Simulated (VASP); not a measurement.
# LuNi3 (Pm-3m) in VASP: single point with LDA

Aim: the single point of LuNi3 with LDA.

Everything below comes from runs of VASP 6.6.1. Logs are shortened: lines on timing, memory, paths and dates and some standing lists are left out, and cuts for length are marked.

## 1. The cell of the first run

Symmetry: Pm-3m, No. 221, cubic system. Conventional cell: a = 3.790 Å, b = 3.790 Å, c = 3.790 Å, α = 90.00°, β = 90.00°, γ = 90.00°. Lu (site symmetry m-3m) has 12 Ni at 2.68 Å within 3.5 Å. Ni (site symmetry 4/mmm) has 4 Lu at 2.68 Å and 8 Ni at 2.68 Å within 3.5 Å.

## 2. Single point, LDA, collinear spin, ferromagnetic start

File INCAR:

```
  PREC = Accurate
  ENCUT = 600
  EDIFF = 1E-6
  ISMEAR = 1
  SIGMA = 0.05
  LREAL = False
  LASPH = True
  NELM = 200
  ALGO = Normal
  ISIF = 2
  LWAVE = False
  LCHARG = True
  ISPIN = 2
  MAGMOM = 0 1.5 1.5 1.5
  LORBIT = 11
  LMAXMIX = 4
  GGA = CA
  LELF = True
  LVHAR = True
  NBANDS = 40
  GGA_COMPAT = False
```

File KPOINTS:

```
Automatic mesh
0
Gamma
  6 6 6
```

File POSCAR:

```
LuNi3
1.0
    3.7901450000      0.0000000000      0.0000000000
    0.0000000000      3.7901450000      0.0000000000
    0.0000000000      0.0000000000      3.7901450000
Lu Ni
1 3
Direct
    0.0000000000      0.0000000000      0.0000000000
    0.0000000000      0.5000000000      0.5000000000
    0.5000000000      0.0000000000      0.5000000000
    0.5000000000      0.5000000000      0.0000000000
```

Potentials or basis: VASP PAW PBE potentials, release 64 (Lu, Ni).

On the command line:

```
> cat potpaw_PBE.64/Lu/POTCAR potpaw_PBE.64/Ni/POTCAR > POTCAR
> mpirun -np 1 vasp_std > vasp.out
```

OUTCAR:

```text
PREC = Accurate
   ENCUT = 600
   EDIFF = 1E-6
   ISMEAR = 1
   LREAL = False
   LASPH = True
   NELM = 200
   ISIF = 2
   ISPIN = 2
   LORBIT = 11
   GGA = CA

 ion  position               nearest neighbor table
   1  0.000  0.000  0.000-   2 2.68   3 2.68   4 2.68   2 2.68   3 2.68   2 2.68   4 2.68   2 2.68
                             3 2.68   4 2.68   3 2.68   4 2.68
   2  0.000  0.500  0.500-   1 2.68   3 2.68   4 2.68   1 2.68   4 2.68   1 2.68   3 2.68   1 2.68
                             3 2.68   4 2.68   4 2.68   3 2.68
   3  0.500  0.000  0.500-   1 2.68   2 2.68   4 2.68   1 2.68   4 2.68   2 2.68   4 2.68   4 2.68
                             1 2.68   2 2.68   1 2.68   2 2.68
   4  0.500  0.500  0.000-   1 2.68   2 2.68   3 2.68   2 2.68   3 2.68   1 2.68   3 2.68   3 2.68
                             1 2.68   2 2.68   2 2.68   1 2.68

  LATTYP: Found a simple cubic cell.
 ALAT       =     3.7901450000

  Lattice vectors:

 A1 = (   3.7901450000,   0.0000000000,   0.0000000000)
 A2 = (   0.0000000000,   3.7901450000,   0.0000000000)
 A3 = (   0.0000000000,   0.0000000000,   3.7901450000)

Analysis of symmetry for initial positions (statically):
=====================================================================
 Subroutine PRICEL returns:
 Original cell was already a primitive cell.

 Routine SETGRP: Setting up the symmetry group for a
 simple cubic supercell.

 Subroutine GETGRP returns: Found 48 space group operations
 (whereof 48 operations were pure point group operations)
 out of a pool of 48 trial point group operations.

The static configuration has the point symmetry O_h .

Analysis of symmetry for dynamics (positions and initial velocities):
=====================================================================
 Subroutine PRICEL returns:
 Original cell was already a primitive cell.

 Routine SETGRP: Setting up the symmetry group for a
 simple cubic supercell.

 Subroutine GETGRP returns: Found 48 space group operations
 (whereof 48 operations were pure point group operations)
 out of a pool of 48 trial point group operations.

The dynamic configuration has the point symmetry O_h .

Analysis of structural, dynamic, and magnetic symmetry:
=====================================================================
 Subroutine PRICEL returns:
 Original cell was already a primitive cell.

 Routine SETGRP: Setting up the symmetry group for a
 simple cubic supercell.

 Subroutine GETGRP returns: Found 48 space group operations
 (whereof 48 operations were pure point group operations)
 out of a pool of 48 trial point group operations.

The overall configuration has the point symmetry O_h .
[... 131 lines left out ...]
  energy-cutoff  :      600.00
  volume of cell :       54.45
 maximum number of plane-waves:      1856
   NGX = 15   NGY = 15   NGZ = 15

 number of electron      54.9999993 magnetization      -0.0380566

 number of electron      54.9999997 magnetization       0.5256324

 Free energy of the ion-electron system (eV)
  ---------------------------------------------------
  ext. energy  EPLUGINS =         0.00000000
  ---------------------------------------------------
  free energy    TOTEN  =       -26.22561173 eV

  energy without entropy =      -26.22549502  energy(sigma->0) =      -26.22557282

 E-fermi :   5.9735     XC(G=0): -13.1754

 val. band max:        5.9670232229   @ k =   0.5000   0.3333   0.3333
 cond. band min:       5.9811847271   @ k =   0.5000   0.1667   0.0000
 fundamental gap:      0.0141615042
 Fermi energy:         5.9735429370

 spin component 1

 k-point     1 :       0.0000    0.0000    0.0000
  band No.  band energies     occupation
      1     -48.3859      1.00000
      2     -19.3312      1.00000
      3     -19.3312      1.00000
      4     -19.3312      1.00000
      5      -1.5516      1.00000
      6       2.2151      1.00000
[... 829 lines left out ...]
     38      17.6889      0.00000
     39      17.6889      0.00000
 Fermi energy:         5.9735429370

 spin component 2

 k-point     1 :       0.0000    0.0000    0.0000
  band No.  band energies     occupation
      1     -48.3961      1.00000
      2     -19.3459      1.00000
      3     -19.3459      1.00000
      4     -19.3459      1.00000
      5      -1.5556      1.00000
      6       2.2861      1.00000
[... 829 lines left out ...]
     38      17.7025      0.00000
     39      17.7025      0.00000
 [bands above 39 left out]

------------------------ aborting loop because EDIFF is reached ----------------------------------------

  FORCE on cell =-STRESS in cart. coord.  units (eV):
  Direction    XX          YY          ZZ          XY          YZ          ZX
  --------------------------------------------------------------------------------------
  -------------------------------------------------------------------------------------
  Total       -3.4444148     -3.4444148     -3.4444148     -0.0000000     -0.0000000     -0.0000000
  in kB     -101.3581210   -101.3581210   -101.3581210     -0.0000000     -0.0000000     -0.0000000
  external PRESSURE =    -101.3581210 kB  Pullay stress =       0.0000000 kB

 VOLUME and BASIS-vectors are now :
 -----------------------------------------------------------------------------
  energy-cutoff  :      600.00
  volume of cell :       54.45
      direct lattice vectors                 reciprocal lattice vectors
     3.790145000  0.000000000  0.000000000     0.263842149  0.000000000  0.000000000
     0.000000000  3.790145000  0.000000000     0.000000000  0.263842149  0.000000000
     0.000000000  0.000000000  3.790145000     0.000000000  0.000000000  0.263842149

 POSITION                                       TOTAL-FORCE (eV/Angst)
 -----------------------------------------------------------------------------------
      0.00000      0.00000      0.00000         0.000000      0.000000      0.000000
      0.00000      1.89507      1.89507         0.000000      0.000000      0.000000
      1.89507      0.00000      1.89507         0.000000      0.000000      0.000000
      1.89507      1.89507      0.00000         0.000000      0.000000      0.000000
 -----------------------------------------------------------------------------------
    total drift:                                0.000000      0.000000     -0.000000

  FREE ENERGIE OF THE ION-ELECTRON SYSTEM (eV)
  ---------------------------------------------------
  free  energy   TOTEN  =       -26.2256117270 eV

  energy  without entropy=      -26.2254950210  energy(sigma->0) =      -26.22557282

 total charge

# of ion       s       p       d       f       tot
--------------------------------------------------
    1        2.362   6.117   1.136  14.046  23.661
    2        0.500   0.384   8.404   0.000   9.288
    3        0.500   0.384   8.404   0.000   9.288
    4        0.500   0.384   8.404   0.000   9.288
--------------------------------------------------
tot          3.863   7.267  26.348  14.046  51.524

 magnetization (x)

# of ion       s       p       d       f       tot
--------------------------------------------------
    1       -0.002  -0.004  -0.028  -0.002  -0.036
    2       -0.003  -0.006   0.205   0.000   0.195
    3       -0.003  -0.006   0.205   0.000   0.195
    4       -0.003  -0.006   0.205   0.000   0.195
--------------------------------------------------
tot         -0.010  -0.023   0.585  -0.002   0.550
```

stdout:

```text
POSCAR found type information on POSCAR LuNi
 POSCAR found :  2 types and       4 ions
 scaLAPACK will be used
 -----------------------------------------------------------------------------
|                                                                             |
|                                                                             |
|     You enforced a specific xc type in the INCAR file but a different       |
|     I HOPE YOU KNOW WHAT YOU ARE DOING!                                     |
|                                                                             |
 -----------------------------------------------------------------------------

 LDA part: xc-table for (Slater(with rela. corr.)+CA(PZ))
 , standard interpolation
 POSCAR, INCAR and KPOINTS ok, starting setup
 FFT: planning ... GRIDC
 FFT: planning ... GRID_SOFT
 FFT: planning ... GRID
 WAVECAR not read
 entering main loop
```

It took 2.7 min on 1 thread of Intel Xeon 8481C, shared host; peak memory 0.23 GiB.

Results:

```yaml
Free_energy: -26.2256 eV
Pressure: -10.1 GPa
Net_moment: 0.53 μB per cell
Site_moments: Lu -0.04; Ni +0.20 μB
Valence_electrons_inside_the_program's_atomic_spheres: Lu 23.66; Ni 9.29
```

Caveat: the cell stands under tension; the PAW data sets were made with another functional, which shifts forces and pressure a little; spin-orbit coupling is left out, which moves the levels of the heavy elements.
